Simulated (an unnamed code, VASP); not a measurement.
**Pt (monovacancy in Pt): VASP beside the unnamed code**

Wanted: the spread between two codes on one cell, functional and k mesh. Of the first pair: The structure shown is the start of the unnamed-code relaxation below; VASP solves that cell, so the two are compared at the walk's first step.

Program: the unnamed code. Level of theory: plane waves, with VASP 6.6.1 beside it; PBE. Results are calculated unless marked as measured.

### 1. The structure

The cell holds 63 atoms: 63 Pt. Its edges and angles: a = 11.093 Å, b = 11.093 Å, c = 11.093 Å, α = 60.0°, β = 60.0°, γ = 60.0°. It derives from Pt (Pt (Fm-3m)). Nearest the centre at fractional (0.500, 0.500, 0.500): Pt31 at 2.77 Å, Pt28 at 2.77 Å, Pt27 at 2.77 Å, Pt45 at 2.77 Å, Pt42 at 2.77 Å, Pt43 at 2.77 Å, Pt40 at 2.77 Å, Pt58 at 2.77 Å.

### 2. The unnamed code: relaxation, PBE

The unnamed code runs on its default PAW (the set named soft_2) files.

The two programs are compared at the cell with which this relaxation starts, whose forces are those of its first step.

The input, input.yaml:

```yaml
relax:
  f_tol: 0.02
  max_steps: 80
  escape_saddle: false
crystal:
  lattice:
    - [0.0, 7.8436, 7.8436]
    - [7.8436, 0.0, 7.8436]
    - [7.8436, 7.8436, 0.0]
  atoms:
    - { symbol: Pt, position: [0.0, 0.0, 0.0] }
    - { symbol: Pt, position: [0.0, 0.0, 0.25] }
    - { symbol: Pt, position: [0.0, 0.0, 0.5] }
    - { symbol: Pt, position: [0.0, 0.0, 0.75] }
    - { symbol: Pt, position: [0.0, 0.25, 0.0] }
    - { symbol: Pt, position: [0.0, 0.25, 0.25] }
    - { symbol: Pt, position: [0.0, 0.25, 0.5] }
    - { symbol: Pt, position: [0.0, 0.25, 0.75] }
    - { symbol: Pt, position: [0.0, 0.5, 0.0] }
    - { symbol: Pt, position: [0.0, 0.5, 0.25] }
    - { symbol: Pt, position: [0.0, 0.5, 0.5] }
    - { symbol: Pt, position: [0.0, 0.5, 0.75] }
    - { symbol: Pt, position: [0.0, 0.75, 0.0] }
    - { symbol: Pt, position: [0.0, 0.75, 0.25] }
    - { symbol: Pt, position: [0.0, 0.75, 0.5] }
    - { symbol: Pt, position: [0.0, 0.75, 0.75] }
    - { symbol: Pt, position: [0.25, 0.0, 0.0] }
    - { symbol: Pt, position: [0.25, 0.0, 0.25] }
    - { symbol: Pt, position: [0.25, 0.0, 0.5] }
    - { symbol: Pt, position: [0.25, 0.0, 0.75] }
    - { symbol: Pt, position: [0.25, 0.25, 0.0] }
    - { symbol: Pt, position: [0.25, 0.25, 0.25] }
    - { symbol: Pt, position: [0.25, 0.25, 0.5] }
    - { symbol: Pt, position: [0.25, 0.25, 0.75] }
    - { symbol: Pt, position: [0.25, 0.5, 0.0] }
    - { symbol: Pt, position: [0.25, 0.5, 0.25] }
    - { symbol: Pt, position: [0.25, 0.5, 0.5] }
    - { symbol: Pt, position: [0.25, 0.5, 0.75] }
    - { symbol: Pt, position: [0.25, 0.75, 0.0] }
    - { symbol: Pt, position: [0.25, 0.75, 0.25] }
    - { symbol: Pt, position: [0.25, 0.75, 0.5] }
    - { symbol: Pt, position: [0.25, 0.75, 0.75] }
    - { symbol: Pt, position: [0.5, 0.0, 0.0] }
    - { symbol: Pt, position: [0.5, 0.0, 0.25] }
    - { symbol: Pt, position: [0.5, 0.0, 0.5] }
    - { symbol: Pt, position: [0.5, 0.0, 0.75] }
    - { symbol: Pt, position: [0.5, 0.25, 0.0] }
    - { symbol: Pt, position: [0.5, 0.25, 0.25] }
    - { symbol: Pt, position: [0.5, 0.25, 0.5] }
    - { symbol: Pt, position: [0.5, 0.25, 0.75] }
    - { symbol: Pt, position: [0.5, 0.5, 0.0] }
    - { symbol: Pt, position: [0.5, 0.5, 0.25] }
    - { symbol: Pt, position: [0.5, 0.5, 0.75] }
    - { symbol: Pt, position: [0.5, 0.75, 0.0] }
    - { symbol: Pt, position: [0.5, 0.75, 0.25] }
    - { symbol: Pt, position: [0.5, 0.75, 0.5] }
    - { symbol: Pt, position: [0.5, 0.75, 0.75] }
    - { symbol: Pt, position: [0.75, 0.0, 0.0] }
    - { symbol: Pt, position: [0.75, 0.0, 0.25] }
    - { symbol: Pt, position: [0.75, 0.0, 0.5] }
    - { symbol: Pt, position: [0.75, 0.0, 0.75] }
    - { symbol: Pt, position: [0.75, 0.25, 0.0] }
    - { symbol: Pt, position: [0.75, 0.25, 0.25] }
    - { symbol: Pt, position: [0.75, 0.25, 0.5] }
    - { symbol: Pt, position: [0.75, 0.25, 0.75] }
    - { symbol: Pt, position: [0.75, 0.5, 0.0] }
    - { symbol: Pt, position: [0.75, 0.5, 0.25] }
    - { symbol: Pt, position: [0.75, 0.5, 0.5] }
    - { symbol: Pt, position: [0.75, 0.5, 0.75] }
    - { symbol: Pt, position: [0.75, 0.75, 0.0] }
    - { symbol: Pt, position: [0.75, 0.75, 0.25] }
    - { symbol: Pt, position: [0.75, 0.75, 0.5] }
    - { symbol: Pt, position: [0.75, 0.75, 0.75] }
basis:
  ecutwfc: 420
  xc_grid: 2
hamiltonian:
  xc: pbe
kpoints:
  mp_grid: { grid: [3, 3, 3] }
scf:
  occupations: { method: methfessel_paxton, width: 0.1 }
  max_iter: 120
output:
  forces: true
checkpoint:
  write: "../relax.run"
  compress: false
  write_wavefunctions: true
  write_every: 100000
```

Started as:

```
dft run input.yaml --threads 4 --pin off --max-ram 14131MiB --backend cpu --events-out ev --progress --plain --runs-dir out
```

Numbers of over 12 decimals in the logs are rounded to 6 here.

Log:

```text
Engine: dft, aarch64-unknown-linux-gnu
Pseudopotentials: kind: paw
Pseudopotential: Pt, paw, valence charge 18, recommended cutoff 420 eV (normal), Pt.paw
Functional definition: PBE
  parameter kappa = 0.804
  parameter beta = 0.066725
  exchange = pbe_x(kappa = kappa, mu = beta*pi^2/3)
  correlation = pbe_c(beta = beta)
Crystal: 63 atoms, lattice volume = 965.109 Å³
Basis set: ecut = 420 eV, 18883 PW (Γ), exchange–correlation on 150×150×150 points (8 copies of the dense FFT grid, shifted against one another)
Bands: 681, of which v1, the nominal top of the filled ones, is band 567 counted from 1 (566 counted from 0)
Symmetry: 48 space group operations
Space group: Fm-3m (ITA 225), of the structure as read, at distance tolerance 9.9e-5 Å
k-points: 4 of 27
Non-local potential: Pt, projectors of the file, l = 0: 3, l = 1: 2, l = 2: 2, l = 3: 1
PAW form: soft (Blöchl's): semilocal exchange-correlation on the pseudo side does not see the compensation charge
PAW one-centre angular grid: Pt, 590 points (default); XC on 64 Gauss nodes
Initial density: superposition of atomic densities (neutral atoms: chi_scale 0, normalization atom), corrected by the library's trained network
Initial wavefunctions: pseudopotential atomic-orbital guess
Functional: x = pbe(κ = 0.804, μ = 0.219515), c = pbe(β = 0.066725)
SCF iter   1: F=—  HF=-788948.249423 eV  |F-HF|=—  |Δ(HF+E_count)|=         —  Δρ=4.19e-3  dr2=8.52e-2  ethr=1.77e-3  ⟨swp⟩=5.0  Hψ=9096  notcnv=0  defer=195
preconditioner: auto → Kerker (q_TF=auto, 2.803 Å⁻¹)  [metal: Δε(μ)=0.014 eV  Ē_g=8.519 eV  σ=0.100 eV  W_gap=0.11  n_scr=338 (ndim 8)  ℏωp=30.0 eV  f_vac=0.005  D(μ)=138.57/eV (n_scr^D=2108)]
SCF iter   2: F=—  HF=-788948.296511 eV  |F-HF|=—  |Δ(HF+E_count)|=   4.71e-2  S|Δr|=    0.00e0  Δρ=2.20e-3  dr2=2.46e-2  ethr=7.51e-6  ⟨swp⟩=2.0  Hψ=4196  notcnv=0  defer=221
SCF iter   3: F=—  HF=-788948.306590 eV  |F-HF|=—  |Δ(HF+E_count)|=   1.01e-2  S|Δr|=    0.00e0  Δρ=2.52e-4  dr2=9.56e-4  ethr=2.17e-6  ⟨swp⟩=2.0  Hψ=3618  notcnv=0  defer=221
SCF iter   4: F=—  HF=-788948.310337 eV  |F-HF|=—  |Δ(HF+E_count)|=   3.75e-3  S|Δr|=    0.00e0  Δρ=6.06e-5  dr2=1.05e-4  ethr=8.43e-8  ⟨swp⟩=2.0  Hψ=3547  notcnv=0  defer=221
SCF iter   5: F=-788948.310335 eV  HF=-788948.310342 eV  |F-HF|=6.98e-6  |Δ(HF+E_count)|=   4.41e-6  S|Δr|=    0.00e0  Δρ=1.81e-5  dr2=9.52e-6  ethr=8.82e-10  ⟨swp⟩=3.0  Hψ=9220  notcnv=0
SCF 1 converged in 5 iterations: F = -788948.310335 eV  dr2 = 9.52e-6
  greatest PAW one-centre occupation: 1.000 electrons in one spin orbital (limit 2), on the Pt atom at site 54 (counted from 0), in its partial waves of l = 0
relax step   1: F+E_penalty+E_count = -788948.31033462 eV  Δ(F+E_penalty+E_count) = +0.000e0 eV  max|allowed force component| = 5.984e-1 eV/Å  Δτ_max = 0.0000 Å  (5 SCF iters, dr2 threshold 1.00e-5 eV, accepted)
Initial density: handed on by an earlier stage of this run
Initial wavefunctions: those handed on with the density
iter 1 solved again at ethr=2.66e-4 eV; its pass at ethr=3.10e-3 eV (dr2=3.01e0 eV) is discarded
SCF iter   1: F=—  HF=-788948.511883 eV  |F-HF|=—  |Δ(HF+E_count)|=         —  Δρ=1.45e-2  dr2=2.96e0  ethr=2.66e-4  ⟨swp⟩=1.0  Hψ=10190  notcnv=0  defer=179
preconditioner: auto → Kerker (q_TF=auto, 2.803 Å⁻¹)  [metal: Δε(μ)=0.009 eV  Ē_g=8.509 eV  σ=0.100 eV  W_gap=0.08  n_scr=338 (ndim 8)  ℏωp=30.0 eV  f_vac=0.002  D(μ)=122.69/eV (n_scr^D=1806)]
SCF iter   2: F=—  HF=-788948.411073 eV  |F-HF|=—  |Δ(HF+E_count)|=   1.01e-1  S|Δr|=    0.00e0  Δρ=7.75e-3  dr2=9.12e-1  ethr=2.61e-4  ⟨swp⟩=1.0  Hψ=2374  notcnv=0  defer=179
SCF iter   3: F=—  HF=-788948.367967 eV  |F-HF|=—  |Δ(HF+E_count)|=   4.31e-2  S|Δr|=    0.00e0  Δρ=7.28e-4  dr2=1.94e-2  ethr=8.04e-5  ⟨swp⟩=1.5  Hψ=2380  notcnv=0  defer=179
SCF iter   4: F=—  HF=-788948.370590 eV  |F-HF|=—  |Δ(HF+E_count)|=   2.62e-3  S|Δr|=    0.00e0  Δρ=2.23e-4  dr2=2.64e-3  ethr=1.71e-6  ⟨swp⟩=1.8  Hψ=2477  notcnv=0  defer=179
SCF iter   5: F=—  HF=-788948.370461 eV  |F-HF|=—  |Δ(HF+E_count)|=   1.29e-4  S|Δr|=    0.00e0  Δρ=6.32e-5  dr2=1.36e-4  ethr=2.33e-7  ⟨swp⟩=2.0  Hψ=3318  notcnv=0  defer=179
SCF iter   6: F=-788948.370445 eV  HF=-788948.370451 eV  |F-HF|=6.02e-6  |Δ(HF+E_count)|=   9.71e-6  S|Δr|=    0.00e0  Δρ=1.50e-5  dr2=8.38e-6  ethr=1.97e-9  ⟨swp⟩=2.8  Hψ=8356  notcnv=0
SCF 2 converged in 6 iterations: F = -788948.370445 eV  dr2 = 8.38e-6
  greatest PAW one-centre occupation: 1.000 electrons in one spin orbital (limit 2), on the Pt atom at site 57 (counted from 0), in its partial waves of l = 0
relax step   2: F+E_penalty+E_count = -788948.37044483 eV  Δ(F+E_penalty+E_count) = -6.011e-2 eV  max|allowed force component| = 6.163e-1 eV/Å  Δτ_max = 0.1414 Å  (6 SCF iters, dr2 threshold 2.24e-5 eV, accepted)
[...]
--- Relaxed structure (5 steps of the walk, 5 accepted, 0 SCFs on fresh bases) ---
  F+E_penalty+E_count = -788948.75795064 eV   max|allowed force component| = 3.293e-3 eV/Å
  atoms:
    - { symbol: Pt, position: [1.7892797679999732e-19, -1.9560305495671064e-19, 0] }
    - { symbol: Pt, position: [0, 0, 0.250527] }
    - { symbol: Pt, position: [0, 0, 0.5] }
    - { symbol: Pt, position: [0, 0, 0.749473] }
    - { symbol: Pt, position: [0.0, 0.250527, 0.0] }
    - { symbol: Pt, position: [-0.00207248, 0.250995, 0.250995] }
    - { symbol: Pt, position: [-0.00207248, 0.250995, 0.500082] }
    - { symbol: Pt, position: [-2.7755575615628914e-17, 0.250527, 0.749473] }
    - { symbol: Pt, position: [0.0, 0.5, 0.0] }
    - { symbol: Pt, position: [-0.00207248, 0.500082, 0.250995] }
    - { symbol: Pt, position: [0.0, 0.5, 0.5] }
    - { symbol: Pt, position: [0.00207248, 0.499918, 0.749005] }
    - { symbol: Pt, position: [0.0, 0.749473, 0.0] }
    - { symbol: Pt, position: [-5.551115123125783e-17, 0.749473, 0.250527] }
    - { symbol: Pt, position: [0.00207248, 0.749005, 0.499918] }
    - { symbol: Pt, position: [0.00207248, 0.749005, 0.749005] }
    - { symbol: Pt, position: [0.250527, 0.0, 0.0] }
    - { symbol: Pt, position: [0.250995, -0.00207248, 0.250995] }
    - { symbol: Pt, position: [0.250995, -0.00207248, 0.500082] }
    - { symbol: Pt, position: [0.250527, -2.7755575615628914e-17, 0.749473] }
    - { symbol: Pt, position: [0.250995, 0.250995, -0.00207248] }
    - { symbol: Pt, position: [0.25, 0.25, 0.25] }
    - { symbol: Pt, position: [0.250995, 0.250995, 0.500082] }
    - { symbol: Pt, position: [0.250617, 0.250617, 0.749383] }
[...]
- { symbol: Pt, position: [0.749005, 0.499918, 0.00207248] }
    - { symbol: Pt, position: [0.742910, 0.500000, 0.257090] }
    - { symbol: Pt, position: [0.742910, 0.5, 0.5] }
    - { symbol: Pt, position: [0.749005, 0.499918, 0.749005] }
    - { symbol: Pt, position: [0.749005, 0.749005, 0.00207248] }
    - { symbol: Pt, position: [0.749383, 0.749383, 0.250617] }
    - { symbol: Pt, position: [0.749005, 0.749005, 0.499918] }
    - { symbol: Pt, position: [0.750000, 0.750000, 0.750000] }
```

Run time: 4.6 min. Hardware: 4 threads of Arm Neoverse V2, shared host; peak memory 11 GiB.

Reading the cycles: dr2 is the Hartree energy of the density residual (eV), the measure of convergence; HF is the Harris–Foulkes estimate of the energy, which meets the free energy F at convergence.

### 3. VASP: single point, PBE, start cell, pair 1

The same cell, functional, mesh and smearing now go to VASP, with its own data sets.

Lines of VASP's logs that name or quote its potential files are left out.

The input, INCAR:

```
SYSTEM = Pt
PREC = Accurate
ENCUT = 400
EDIFF = 1E-06
NELM = 120
ISMEAR = 1
SIGMA = 0.1
LREAL = Auto
ALGO = Normal
GGA = PE
NBANDS = 368
LASPH = .TRUE.
LORBIT = 11
LWAVE = .FALSE.
LCHARG = .FALSE.
ISIF = 2
GGA_COMPAT = .FALSE.
KPAR = 4
```

The input, POSCAR:

```
Pt
1.0
    0.0000000000      7.8436000000      7.8436000000
    7.8436000000      0.0000000000      7.8436000000
    7.8436000000      7.8436000000      0.0000000000
Pt
63
Direct
    0.0000000000      0.0000000000      0.0000000000
    0.0000000000      0.0000000000      0.2500000000
    0.0000000000      0.0000000000      0.5000000000
    0.0000000000      0.0000000000      0.7500000000
    0.0000000000      0.2500000000      0.0000000000
    0.0000000000      0.2500000000      0.2500000000
    0.0000000000      0.2500000000      0.5000000000
    0.0000000000      0.2500000000      0.7500000000
    0.0000000000      0.5000000000      0.0000000000
    0.0000000000      0.5000000000      0.2500000000
    0.0000000000      0.5000000000      0.5000000000
    0.0000000000      0.5000000000      0.7500000000
    0.0000000000      0.7500000000      0.0000000000
    0.0000000000      0.7500000000      0.2500000000
    0.0000000000      0.7500000000      0.5000000000
    0.0000000000      0.7500000000      0.7500000000
    0.2500000000      0.0000000000      0.0000000000
    0.2500000000      0.0000000000      0.2500000000
    0.2500000000      0.0000000000      0.5000000000
    0.2500000000      0.0000000000      0.7500000000
    0.2500000000      0.2500000000      0.0000000000
    0.2500000000      0.2500000000      0.2500000000
    0.2500000000      0.2500000000      0.5000000000
    0.2500000000      0.2500000000      0.7500000000
    0.2500000000      0.5000000000      0.0000000000
    0.2500000000      0.5000000000      0.2500000000
    0.2500000000      0.5000000000      0.5000000000
    0.2500000000      0.5000000000      0.7500000000
    0.2500000000      0.7500000000      0.0000000000
    0.2500000000      0.7500000000      0.2500000000
    0.2500000000      0.7500000000      0.5000000000
    0.2500000000      0.7500000000      0.7500000000
    0.5000000000      0.0000000000      0.0000000000
    0.5000000000      0.0000000000      0.2500000000
    0.5000000000      0.0000000000      0.5000000000
    0.5000000000      0.0000000000      0.7500000000
    0.5000000000      0.2500000000      0.0000000000
    0.5000000000      0.2500000000      0.2500000000
    0.5000000000      0.2500000000      0.5000000000
    0.5000000000      0.2500000000      0.7500000000
    0.5000000000      0.5000000000      0.0000000000
    0.5000000000      0.5000000000      0.2500000000
    0.5000000000      0.5000000000      0.7500000000
    0.5000000000      0.7500000000      0.0000000000
    0.5000000000      0.7500000000      0.2500000000
    0.5000000000      0.7500000000      0.5000000000
    0.5000000000      0.7500000000      0.7500000000
    0.7500000000      0.0000000000      0.0000000000
    0.7500000000      0.0000000000      0.2500000000
    0.7500000000      0.0000000000      0.5000000000
    0.7500000000      0.0000000000      0.7500000000
    0.7500000000      0.2500000000      0.0000000000
    0.7500000000      0.2500000000      0.2500000000
    0.7500000000      0.2500000000      0.5000000000
    0.7500000000      0.2500000000      0.7500000000
    0.7500000000      0.5000000000      0.0000000000
    0.7500000000      0.5000000000      0.2500000000
    0.7500000000      0.5000000000      0.5000000000
    0.7500000000      0.5000000000      0.7500000000
    0.7500000000      0.7500000000      0.0000000000
    0.7500000000      0.7500000000      0.2500000000
    0.7500000000      0.7500000000      0.5000000000
    0.7500000000      0.7500000000      0.7500000000
```

The input, KPOINTS:

```
Automatic mesh
0
Gamma
3 3 3
0 0 0
```

The projector-augmented-wave data sets are Pt (PBE family, release 64).

Started as:

```
mpirun -np 8 vasp_std
```

Log:

```text
[banner, memory and clock lines left out]
running    8 mpi-ranks, on    1 nodes
[...]
|                                                                             |
|           W    W    AA    RRRRR   N    N  II  N    N   GGGG   !!!           |
|           W    W   A  A   R    R  NN   N  II  NN   N  G    G  !!!           |
|           W    W  A    A  R    R  N N  N  II  N N  N  G       !!!           |
|           W WW W  AAAAAA  RRRRR   N  N N  II  N  N N  G  GGG   !            |
|           WW  WW  A    A  R   R   N   NN  II  N   NN  G    G                |
|           W    W  A    A  R    R  N    N  II  N    N   GGGG   !!!           |
|                                                                             |
|     For optimal performance we recommend to set                             |
|       NCORE = 2 up to number-of-cores-per-socket                            |
|     NCORE specifies how many cores store one orbital (NPAR=cpu/NCORE).      |
|     This setting can greatly improve the performance of VASP for DFT.       |
|     The default, NCORE=1 might be grossly inefficient on modern             |
|     multi-core architectures or massively parallel machines. Do your        |
|     Unfortunately you need to use the default for GW and RPA                |
|     calculations (for HF NCORE is supported but not extensively tested      |
|     yet).                                                                   |
|                                                                             |

 LDA part: xc-table for (Slater+PW92), standard interpolation
 POSCAR, INCAR and KPOINTS ok, starting setup
[...]
entering main loop
       N       E                     dE             d eps       ncg     rms          rms(c)
DAV:   1     0.370670104977E+04    0.37067E+04   -0.27425E+05  2944   0.134E+03
DAV:   2    -0.202377629498E+03   -0.39091E+04   -0.37178E+04  3160   0.326E+02
DAV:   3    -0.399695813856E+03   -0.19732E+03   -0.17710E+03  3376   0.636E+01
DAV:   4    -0.406229195641E+03   -0.65334E+01   -0.63903E+01  3424   0.111E+01
[...]
DAV:  18    -0.382646453726E+03    0.10705E-03   -0.18351E-04  3408   0.378E-02    0.891E-02
DAV:  19    -0.382646436600E+03    0.17126E-04   -0.50930E-05  3192   0.213E-02    0.317E-02
DAV:  20    -0.382646437312E+03   -0.71203E-06   -0.90559E-06  3208   0.838E-03
   1 F= -.38264644E+03 E0= -.38261850E+03  d E =-.838260E-01
```

From OUTCAR (step 3):

```text
  Total       47.6514073     47.6514073     47.6514073     -0.0000000     -0.0000000      0.0000000
  in kB       79.1061055     79.1061055     79.1061055     -0.0000000     -0.0000000      0.0000000
  external PRESSURE =      79.1061055 kB  Pullay stress =       0.0000000 kB

 POSITION                                       TOTAL-FORCE (eV/Angst)
 -----------------------------------------------------------------------------------
      0.00000      0.00000      0.00000         0.000000      0.000000      0.000000
      1.96090      1.96090      0.00000         0.026715      0.026715      0.000000
      3.92180      3.92180      0.00000         0.000000      0.000000      0.000000
      5.88270      5.88270      0.00000        -0.026715     -0.026715      0.000000
      1.96090      0.00000      1.96090         0.026715      0.000000      0.026715
      3.92180      1.96090      1.96090         0.080088     -0.046088     -0.046088
      5.88270      3.92180      1.96090         0.046088     -0.080088     -0.046088
      7.84360      5.88270      1.96090         0.000000     -0.026715      0.026715
      3.92180      0.00000      3.92180         0.000000      0.000000      0.000000
      5.88270      1.96090      3.92180         0.046088     -0.046088     -0.080088
      7.84360      3.92180      3.92180         0.000000      0.000000      0.000000
      9.80450      5.88270      3.92180        -0.046088      0.046088      0.080088
      5.88270      0.00000      5.88270        -0.026715      0.000000     -0.026715
      7.84360      1.96090      5.88270         0.000000      0.026715     -0.026715
[...]
-----------------------------------------------------------------------------------
    total drift:                                0.000000      0.000000      0.000000

  FREE ENERGIE OF THE ION-ELECTRON SYSTEM (eV)
  ---------------------------------------------------
  free  energy   TOTEN  =      -382.6464373119 eV

  energy  without entropy=     -382.5626113271  energy(sigma->0) =     -382.61849532

[... 1 further part left out ...]
```

The run ends at a pressure of 7.91 GPa, with forces up to 0.83 eV/Å.

### 4. Comparison

Known differences besides the potentials themselves: the data sets hold 1134 valence electrons in the unnamed code (on its default PAW (the set named soft_2) files) and 630 in VASP; the cutoff is 420 eV in the unnamed code and 400 eV in VASP (PREC = Accurate, projectors in real space). Total energies have different zeros and are not compared.

Forces on 7 of the 63 atoms, those with the largest forces and the largest differences (eV/Å; atoms numbered as in POSCAR):

```tsv
atom	unnamed code x, y, z	VASP x, y, z
Pt27	0.000, 0.598, 0.598	0.000, 0.590, 0.590
Pt28	-0.598, 0.000, 0.598	-0.590, 0.000, 0.590
Pt31	-0.598, 0.598, 0.000	-0.590, 0.590, 0.000
Pt40	0.000, -0.598, 0.598	0.000, -0.590, 0.590
Pt42	0.598, 0.598, 0.000	0.590, 0.590, 0.000
Pt43	-0.598, -0.598, 0.000	-0.590, -0.590, 0.000
Pt45	0.000, 0.598, -0.598	0.000, 0.590, -0.590
```

The forces differ by 3.1 meV/Å r.m.s., which is 1.4 % of the r.m.s. force of 0.218 eV/Å (both taken over all components). VASP's last cycles still show a density residual of 3e-03, so its state may not be settled.

### 5. The unnamed code: relaxation, PBE

This run makes the geometry at which the two programs are then compared.

The structure compared here is the end of the unnamed-code relaxation.

This is the run of step 2 again, met here at its other cell.

[end of part 1 of 2]

[Lines on the potential files, build, host, timing and source positions are cut from VASP's logs without a mark.]

[Logs are printed without paths, hosts, clocks, repeated set-up lines and the standing remarks that a program may print on its own settings, such as how far it seeks lower states.]

[Hosts, paths, dates, database ids (printed as entryN), source tags and the programs' standing remarks are cut or masked in the printed files.]

[VASP runs that did not converge can be left out without a line of their own.]
